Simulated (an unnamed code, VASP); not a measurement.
# Cross-check of Cr (Chromium) between VASP and the unnamed code, part 2 of 2

Wanted: the spread between two codes on one cell, functional and k mesh.  The cell comes out of the VASP series on this material, whose earlier steps may have relaxed, scaled or displaced it; both programs get it as it stands.

VASP 6.6.1 and the unnamed code.

So far: The starting structure; the unnamed code: relaxation of cell and atoms, PBEsol.

## Step 3: VASP: relaxation of cell and atoms, PBEsol

Level of this step: PBEsol, spin-polarised from an antiferromagnetic start; plane waves and PAW (Cr_pv) (VASP).

The same cell, functional, mesh and smearing now go to VASP, with its own data sets and cutoff.

Lines of VASP's logs that name or quote its potential files are left out.

Input file INCAR:

```
SYSTEM = Cr
PREC = Accurate
ENCUT = 450
EDIFF = 1E-06
NELM = 100
ISMEAR = 1
SIGMA = 0.15
LREAL = .FALSE.
ALGO = Normal
GGA = PS
NBANDS = 19
ISPIN = 2
MAGMOM = 3 -3
LMAXMIX = 4
LORBIT = 11
LWAVE = .FALSE.
LCHARG = .FALSE.
KPAR = 4
IBRION = 2
NSW = 50
ISIF = 3
EDIFFG = -0.006
```

Input file POSCAR:

```
Cr
1.0
   -1.4055851829      1.4055851829      1.4057393464
    1.4055851829     -1.4055851829      1.4057393464
    2.8120127752      2.8120127752     -2.8114786927
Cr
2
Direct
    0.0000000000      0.0000000000      0.0000000000
    0.0000000000      0.0000000000      0.5000000000
```

Input file KPOINTS:

```
Automatic mesh
0
Gamma
22 22 22
0 0 0
```

Potentials, in the order of the species: Cr_pv (PBE family, release 64).

On the command line:

```console
mpirun -np 4 vasp_std
```

Numbers of over 12 decimals in the logs are rounded to 6 here.

Output:

```text
[banner, memory and clock lines left out]
running    4 mpi-ranks, on    1 nodes
 distrk:  each k-point on    1 cores,    4 groups
 distr:  one band on    1 cores,    1 groups

 POSCAR found type information on POSCAR Cr
 POSCAR found :  1 types and       2 ions
|                                                                             |
|               ----> ADVICE to this user running VASP <----                  |
|                                                                             |
|     You enforced a specific xc type in the INCAR file but a different       |
|     [... a line on the potential file left out ...]
|     I HOPE YOU KNOW WHAT YOU ARE DOING!                                     |
|                                                                             |

 LDA part: xc-table for (Slater+PW92), standard interpolation
 POSCAR, INCAR and KPOINTS ok, starting setup
 FFT: planning ... GRIDC
 FFT: planning ... GRID_SOFT
 FFT: planning ... GRID
 WAVECAR not read
 entering main loop
       N       E                     dE             d eps       ncg     rms          rms(c)
DAV:   1     0.222386300046E+03    0.22239E+03   -0.12789E+04121795   0.142E+03
DAV:   2    -0.146387582270E+02   -0.23703E+03   -0.23178E+03122767   0.418E+02
DAV:   3    -0.220494497488E+02   -0.74107E+01   -0.73259E+01130799   0.893E+01
DAV:   4    -0.221591183677E+02   -0.10967E+00   -0.10941E+00163415   0.990E+00
DAV:   5    -0.221609711698E+02   -0.18528E-02   -0.18444E-02134070   0.124E+00    0.256E+01
DAV:   6    -0.201458429201E+02    0.20151E+01   -0.16625E+01123525   0.449E+01    0.847E+00
DAV:   7    -0.204564852552E+02   -0.31064E+00   -0.10612E+00125244   0.767E+00    0.530E+00
DAV:   8    -0.204752583632E+02   -0.18773E-01   -0.66323E-02154849   0.266E+00    0.163E+00
DAV:   9    -0.204769352846E+02   -0.16769E-02   -0.15811E-01148693   0.386E+00    0.483E-01
DAV:  10    -0.204780900368E+02   -0.11548E-02   -0.12959E-02127333   0.770E-01    0.134E-01
DAV:  11    -0.204781636159E+02   -0.73579E-04   -0.40892E-04155592   0.223E-01    0.665E-02
DAV:  12    -0.204781928978E+02   -0.29282E-04   -0.19953E-04156820   0.153E-01    0.229E-02
DAV:  13    -0.204781946479E+02   -0.17501E-05   -0.18464E-05140477   0.360E-02    0.697E-03
DAV:  14    -0.204781941910E+02    0.45691E-06   -0.13738E-06 75612   0.102E-02
   1 F= -.20478194E+02 E0= -.20477805E+02  d E =-.204782E+02  mag=    -0.0000
[...]
2 F= -.20477987E+02 E0= -.20477596E+02  d E =0.206970E-03  mag=     0.0000
[...]
3 F= -.20478261E+02 E0= -.20477871E+02  d E =-.671657E-04  mag=    -0.0000
[...]
4 F= -.20478257E+02 E0= -.20477867E+02  d E =-.628240E-04  mag=    -0.0000
 curvature:  -0.11 expect dE=-0.924E-05 dE for cont linesearch -0.923E-05
 ZBRENT: interpolating
 opt :   0.2619  next Energy=   -20.478262 (dE=-0.680E-04)
 bond charge predicted
       N       E                     dE             d eps       ncg     rms          rms(c)
DAV:   1    -0.204782738421E+02   -0.16279E-04   -0.25581E-04121995   0.213E-01    0.317E-02
DAV:   2    -0.204782612751E+02    0.12567E-04   -0.64787E-05122994   0.879E-02    0.568E-03
DAV:   3    -0.204782610062E+02    0.26893E-06   -0.57081E-07 66507   0.949E-03
   5 F= -.20478261E+02 E0= -.20477871E+02  d E =-.668152E-04  mag=     0.0000
 curvature:  -0.01 expect dE=-0.450E-07 dE for cont linesearch -0.447E-07
 trial: gam=-0.09025 g(F)=  0.118E-58 g(S)=  0.435E-05 ort = 0.431E-04 (trialstep = 0.852E+00)
 search vector abs. value=  0.705E-07
 reached required accuracy - stopping structural energy minimisation
```

OUTCAR, selected parts (step 3):

```text
ion  position               nearest neighbor table
   1  0.000  0.000  0.000-   2 2.44   2 2.44   2 2.44   2 2.44   2 2.81   2 2.81   2 2.81   2 2.81

  LATTYP: Found a base centered orthorhombic cell.
 ALAT       =     2.8114786928
 B/A-ratio  =     1.4140584695
 C/A-ratio  =     1.4144822134

 Subroutine GETGRP returns: Found  8 space group operations
 (whereof  8 operations were pure point group operations)

The static configuration has the point symmetry D_2h.

 Found   1596 irreducible k-points:

   k-points           NKPTS =   1596   k-points in BZ     NKDIM =   1596   number of bands    NBANDS=     19

   dimension x,y,z NGX =    18 NGY =   18 NGZ =   36
   dimension x,y,z NGXF=    36 NGYF=   36 NGZF=   72

   ENCUT  =  450.0 eV  33.07 Ry    5.75 a.u.   4.21  4.21  8.42*2*pi/ulx,y,z

   NELECT =      24.0000    total number of electrons

 k-points in reciprocal lattice and weights: Automatic mesh
   0.00000000  0.00000000  0.00000000       0.000
   0.04545455 -0.00000000  0.00000000       0.001
   0.09090909 -0.00000000  0.00000000       0.001
   0.13636364 -0.00000000 -0.00000000       0.001
   0.18181818 -0.00000000  0.00000000       0.001
   0.22727273 -0.00000000 -0.00000000       0.001
   0.27272727 -0.00000000 -0.00000000       0.001
   0.31818182 -0.00000000  0.00000000       0.001
   0.36363636 -0.00000000  0.00000000       0.001
[...]
-0.45454545  0.45454545  0.50000000       0.000
   0.50000000  0.50000000  0.50000000       0.000

 average (electrostatic) potential at core
       1 -65.1164       2 -65.1164

 E-fermi :  11.4181

 spin component 1
 k-point     1 :       0.0000    0.0000    0.0000
  band No.  band energies     occupation
    ...
      8       6.7460      1.00000
      9       8.8034      1.00000
     10      10.4463      1.00000
     11      10.4473      1.00000
     12      10.4490      1.00000
     13      12.5704     -0.00000
     14      12.5709     -0.00000
     15      12.5964     -0.00000
     16      12.6154     -0.00000
     17      12.9393     -0.00000
    ...

 k-point     2 :       0.0455   -0.0000    0.0000
  band No.  band energies     occupation
    ...
      8       6.8045      1.00000
      9       8.8223      1.00000
     10      10.4095      1.00000
     11      10.4418      1.00000
     12      10.5129      1.00000
     13      12.1163     -0.00000
     14      12.5269     -0.00000
     15      12.5730     -0.00000
     16      12.5887     -0.00000
     17      13.1752     -0.00000
    ...

 k-point     3 :       0.0909   -0.0000    0.0000
  band No.  band energies     occupation
    ...
      9       8.8720      1.00000
     10      10.3002      1.00000
     11      10.4167      1.00000
     12      10.7066      1.00000
     13      11.4059      0.56891
     14      12.4156     -0.00000
     15      12.5470     -0.00000
     16      12.5815     -0.00000
     17      13.2544     -0.00000
     18      15.1031      0.00000
    ...

 k-point     4 :       0.1364   -0.0000   -0.0000
  band No.  band energies     occupation
    ...
      9       8.9309      1.00000
     10      10.1316      1.00000
     11      10.3541      1.00000
     12      10.7048      1.00000
     13      11.0200      1.00057
     14      12.2899     -0.00000
     15      12.4851     -0.00000
     16      12.5982     -0.00000
     17      13.2124     -0.00000
     18      15.5876      0.00000
    ...

 k-point     5 :       0.1818   -0.0000    0.0000
  band No.  band energies     occupation
    ...
      8       7.5836      1.00000
      9       8.9550      1.00000
     10       9.9215      1.00000
     11      10.1086      1.00000
     12      10.2468      1.00000
     13      11.4382      0.38807
     14      12.2106     -0.00000
     15      12.4190     -0.00000
     16      12.6255     -0.00000
     17      13.1486     -0.00000
    ...

 k-point     6 :       0.2273   -0.0000   -0.0000
  band No.  band energies     occupation
    ...
      8       7.8826      1.00000
      9       8.8956      1.00000
     10       9.6902      1.00000
     11       9.7579      1.00000
     12      10.1372      1.00000
     13      11.9391     -0.00001
     14      12.2095     -0.00000
     15      12.3749     -0.00000
     16      12.6651     -0.00000
     17      13.1084     -0.00000
    ...

  Total       -0.0076957     -0.0076957     -0.0077135      0.0011090     -0.0000000     -0.0000000
  in kB       -0.5555851     -0.5555851     -0.5568735      0.0800666     -0.0000000     -0.0000000
  external PRESSURE =      -0.5560146 kB  Pullay stress =       0.0000000 kB

  energy-cutoff  :      450.00
  volume of cell :       22.19
      direct lattice vectors                 reciprocal lattice vectors
    -1.404870574  1.404870574  1.405052945    -0.000061640  0.355843032  0.355858476
     1.404870574 -1.404870574  1.405052945     0.355843032 -0.000061640  0.355858476
     2.810714734  2.810714734 -2.810105890     0.177890696  0.177890696  0.000000000

 POSITION                                       TOTAL-FORCE (eV/Angst)
 -----------------------------------------------------------------------------------
      0.00000      0.00000      0.00000         0.000000      0.000000     -0.000000
      1.40536      1.40536     -1.40505        -0.000000     -0.000000      0.000000
 -----------------------------------------------------------------------------------
    total drift:                                0.000000      0.000000     -0.000000

  FREE ENERGIE OF THE ION-ELECTRON SYSTEM (eV)
  ---------------------------------------------------
  free  energy   TOTEN  =       -20.4782610062 eV

  energy  without entropy=      -20.4770908686  energy(sigma->0) =      -20.47787096

 reached required accuracy - stopping structural energy minimisation

 total charge
# of ion       s       p       d       tot
------------------------------------------
    1        0.445   6.436   4.265  11.146
    2        0.445   6.436   4.265  11.146
--------------------------------------------------
tot          0.890  12.872   8.529  22.292

 magnetization (x)
# of ion       s       p       d       tot
------------------------------------------
    1       -0.000   0.000  -0.000  -0.000
    2        0.000  -0.000   0.000   0.000
--------------------------------------------------
tot          0.000   0.000   0.000   0.000

[... 1 further part left out ...]
```

CONTCAR:

```
Cr
   1.00000000000000
    -1.4048705740030552    1.4048705740030321    1.4050529451485350
     1.4048705740030321   -1.4048705740030552    1.4050529451485350
     2.8107147337401135    2.8107147337401135   -2.8101058901971649
  Cr
     2
Direct
     0.0000000000000000    0.0000000000000000    0.0000000000000000
     0.0000000000000000    0.0000000000000000    0.5000000000000000
```

The moments of the start collapse, so the state is non-magnetic; other starts or orders were not tried. LASPH is off, so gradient terms of the non-spherical density inside the spheres are left out; for open d or f shells this can shift gaps and moments. The PAW data sets were made with PBE, which is usual practice but a small mismatch for other functionals. The run keeps the 8 symmetry operations of its start, so it cannot find a distortion of lower symmetry.

## Step 4: Side by side

Known differences besides the PAW data sets themselves: both relaxations stop at a tolerance, which leaves soft axes loose, and VASP keeps its plane-wave basis; the data sets hold 28 valence electrons in the unnamed code (default PAW (the set named soft_2) files) and 24 in VASP; the cutoff is 420 eV in the unnamed code and 450 eV in VASP; the unnamed code makes its cores anew for this functional, VASP keeps those of its PBE data sets; VASP leaves aspherical gradient terms in its spheres out (LASPH is not set), the unnamed code keeps them; the unnamed code adds a Pulay correction to the stress that steers its cell, VASP none. Total energies have different zeros and are not compared.

Both answers:

```csv
quantity,unnamed code,VASP,difference
volume (Å³),22.29,22.19,+0.45 %
"edge a after relaxation, in the typed setting (Å)",2.437,2.433,+0.15 %
"edge c after relaxation, in the typed setting (Å)",4.875,4.868,+0.16 %
```

The walks stopped with 0.00 GPa left in the unnamed code and -0.06 GPa in VASP; each walk ends within a tolerance, so the volume difference is uncertain by about these residues over the bulk modulus, most in soft cells.

## Step 5: VASP: relaxation of cell and atoms, PBEsol with D3(BJ)

The relaxed volume is the usual yardstick between codes: its relative difference is about their pressure difference at one cell divided by the bulk modulus. The cell compared in this pair holds 21.69 Å³, against 22.22 Å³ for the pair before.

Changes to INCAR since step 3:

```diff
@@ -10,2 +10,3 @@
 GGA = PS
+IVDW = 12
 NBANDS = 19
```

Input file POSCAR:

```
Cr
1.0
   -1.3942347206      1.3942347206      1.3943476615
    1.3942347206     -1.3942347206      1.3943476615
    2.7891684567      2.7891684567     -2.7886953230
Cr
2
Direct
    0.0000000000      0.0000000000      0.0000000000
    0.0000000000      0.0000000000      0.5000000000
```

KPOINTS is that of step 3.

On the command line:

```console
mpirun -np 4 vasp_std
```

Output:

```text
[banner, memory and clock lines left out]
running    4 mpi-ranks, on    1 nodes
[...]
[... a notice as in an earlier step ...]

 LDA part: xc-table for (Slater+PW92), standard interpolation
 POSCAR, INCAR and KPOINTS ok, starting setup
[...]
entering main loop
       N       E                     dE             d eps       ncg     rms          rms(c)
DAV:   1     0.221765636600E+03    0.22177E+03   -0.12771E+04121800   0.142E+03
DAV:   2    -0.145447548517E+02   -0.23631E+03   -0.23098E+03122742   0.418E+02
DAV:   3    -0.219262753234E+02   -0.73815E+01   -0.72951E+01130723   0.893E+01
DAV:   4    -0.220340505430E+02   -0.10778E+00   -0.10750E+00162542   0.985E+00
[...]
DAV:  12    -0.204650348838E+02   -0.46814E-04   -0.34231E-04150411   0.199E-01    0.198E-02
DAV:  13    -0.204650366612E+02   -0.17774E-05   -0.18246E-05134451   0.374E-02    0.646E-03
DAV:  14    -0.204650361569E+02    0.50432E-06   -0.91011E-07 75105   0.844E-03
   1 F= -.21441844E+02 E0= -.21441447E+02  d E =-.214418E+02  mag=     0.0000
[... from here on, the cycles between the ionic steps are left out ...]
   2 F= -.21441660E+02 E0= -.21441264E+02  d E =0.183383E-03  mag=     0.0000
   3 F= -.21441893E+02 E0= -.21441497E+02  d E =-.495760E-04  mag=     0.0000
   4 F= -.21441890E+02 E0= -.21441493E+02  d E =-.463772E-04  mag=    -0.0000
   5 F= -.21441893E+02 E0= -.21441496E+02  d E =-.494364E-04  mag=    -0.0000
[...]
reached required accuracy - stopping structural energy minimisation
```

Hardware: 4 MPI ranks of Intel Xeon 6975P-C (Granite Rapids), shared host.

OUTCAR, selected parts (step 5):

```text
 Edisp (eV)   -0.97787

 Edisp (eV)   -0.97803

  Total      -0.00643    -0.00643    -0.00580    -0.00181     0.00000     0.00000
  in kB      -0.47563    -0.47563    -0.42898    -0.13350     0.00000     0.00000
  external pressure =       -0.46 kB  Pullay stress =        0.00 kB

 POSITION                                       TOTAL-FORCE (eV/Angst)
 -----------------------------------------------------------------------------------
      0.00000     -0.00000      0.00000        -0.000000      0.000000     -0.000000
      1.39401      1.39401     -1.39377         0.000000     -0.000000      0.000000
 -----------------------------------------------------------------------------------
    total drift:                                0.000000      0.000000     -0.000000

  FREE ENERGIE OF THE ION-ELECTRON SYSTEM (eV)
  ---------------------------------------------------
  free  energy   TOTEN  =       -21.4418930475 eV

  energy  without entropy=      -21.4407032473  energy(sigma->0) =      -21.44149645

 magnetization (x)
# of ion       s       p       d       tot
------------------------------------------
    1       -0.000   0.000   0.000  -0.000
    2        0.000  -0.000  -0.000   0.000
--------------------------------------------------
tot          0.000   0.000   0.000   0.000

[... 2 parts as in an earlier step ...]

[... 2 further parts left out ...]
[key lines of the parts left out:]
E-fermi :  11.7816
```

Dispersion corrections of this kind ignore metallic screening and tend to overbind metals.

## Step 6: unnamed code: relaxation of cell and atoms, PBEsol with D3(BJ)

The same cell, functional, mesh and smearing now go to the unnamed code, which takes its cutoff from its data sets.

The cell comes out of the VASP series on this material, whose earlier steps may have relaxed, scaled or displaced it; both programs get it as it stands.

Input file input.yaml:

```yaml
crystal:
  lattice:
    - [-1.3942347206, 1.3942347206, 1.3943476615]
    - [1.3942347206, -1.3942347206, 1.3943476615]
    - [2.7891684567, 2.7891684567, -2.788695323]
  atoms:
    - { symbol: Cr, position: [0.0, 0.0, 0.0], spin: 3.0 }
    - { symbol: Cr, position: [0.0, 0.0, 0.5], spin: -3.0 }
hamiltonian:
  xc: pbesol
  pseudopotentials: { kind: paw }
  dispersion: d3bj
magnetization:
  spin_polarized: true
kpoints:
  mp_grid: { grid: [22, 22, 22] }
scf:
  occupations: { method: methfessel_paxton, width: 0.15 }
relax:
  f_tol: 0.01
  max_steps: 60
  cell: { stress_tol: 0.05 }
output:
  forces: true
  stress: true
```

On the command line:

```console
dft run input.yaml --threads 4 --pin off --max-ram 9216MiB --backend cpu --events-out ev --progress --plain --runs-dir out
```

Output:

```text
[...]
Crystal: 2 atoms, lattice volume = 21.689 Å³
Basis set: ecut = 420 eV, 415 PW (Γ), exchange–correlation on 36×36×72 points (8 copies of the dense FFT grid, shifted against one another)
Bands: 21, of which v1, the nominal top of the filled ones, is band 14 counted from 1 (13 counted from 0)
Symmetry: 8 space group operations
[...]
0.000000       0.000000       0.004833
  P = ⅓ Tr σ = 0.0044 GPa (0.044 kbar)
--- Relaxed structure (3 steps of the walk, 3 accepted, 1 SCFs on fresh bases) ---
[...]
cell:  # Å, volume = 21.7579 Å³
    - [-1.395663, 1.395663, 1.395819]
    - [1.395663, -1.395663, 1.395819]
    - [2.792205, 2.792205, -2.791638]
  atoms:
    - { symbol: Cr, position: [0.0, 0.0, 0.0] }
    - { symbol: Cr, position: [0.0, 0.0, 0.5] }
[key lines of the parts left out:]
SCF converged after 4 iterations
Magnetization: 0.0000 μB (14.0000 up, 14.0000 down)
Free energy (F): -6699.348412 eV
Fermi energy:    20.702990 eV
```

Elapsed: 58 s, on 4 threads of Arm Neoverse V1, shared host; peak memory 1.2 GiB; 3.5 min of CPU time.

## Step 7: Side by side

The two programs side by side:

```csv
quantity,unnamed code,VASP,difference
volume (Å³),21.76,21.66,+0.44 %
"edge a after relaxation, in the typed setting (Å)",2.417,2.414,+0.14 %
"edge c after relaxation, in the typed setting (Å)",4.836,4.829,+0.15 %
```

The walks stopped with 0.00 GPa left in the unnamed code and -0.05 GPa in VASP; each walk ends within a tolerance, so the volume difference is uncertain by about these residues over the bulk modulus, most in soft cells.

## Step 8: Results

* difference in volume (relaxation of cell and atoms, PBEsol): 0.45 %
* difference in volume (relaxation of cell and atoms, PBEsol with D3(BJ)): 0.44 %

In words: The difference in volume is 0.45 % (relaxation of cell and atoms, PBEsol), within the 1.2 % picked in this series as the mark of a large difference, as far as the stopping tolerances let one tell. Differences of this kind measure data sets and numerical settings, not the functional's error against experiment.

[Lines on the potential files, build, host, timing and source positions are cut from VASP's logs without a mark.]

[Logs are printed without paths, hosts, clocks, repeated set-up lines and the standing remarks that a program may print on its own settings, such as how far it seeks lower states.]

[Hosts, paths, dates, database ids (printed as entryN), source tags and the programs' standing remarks are cut or masked in the printed files.]
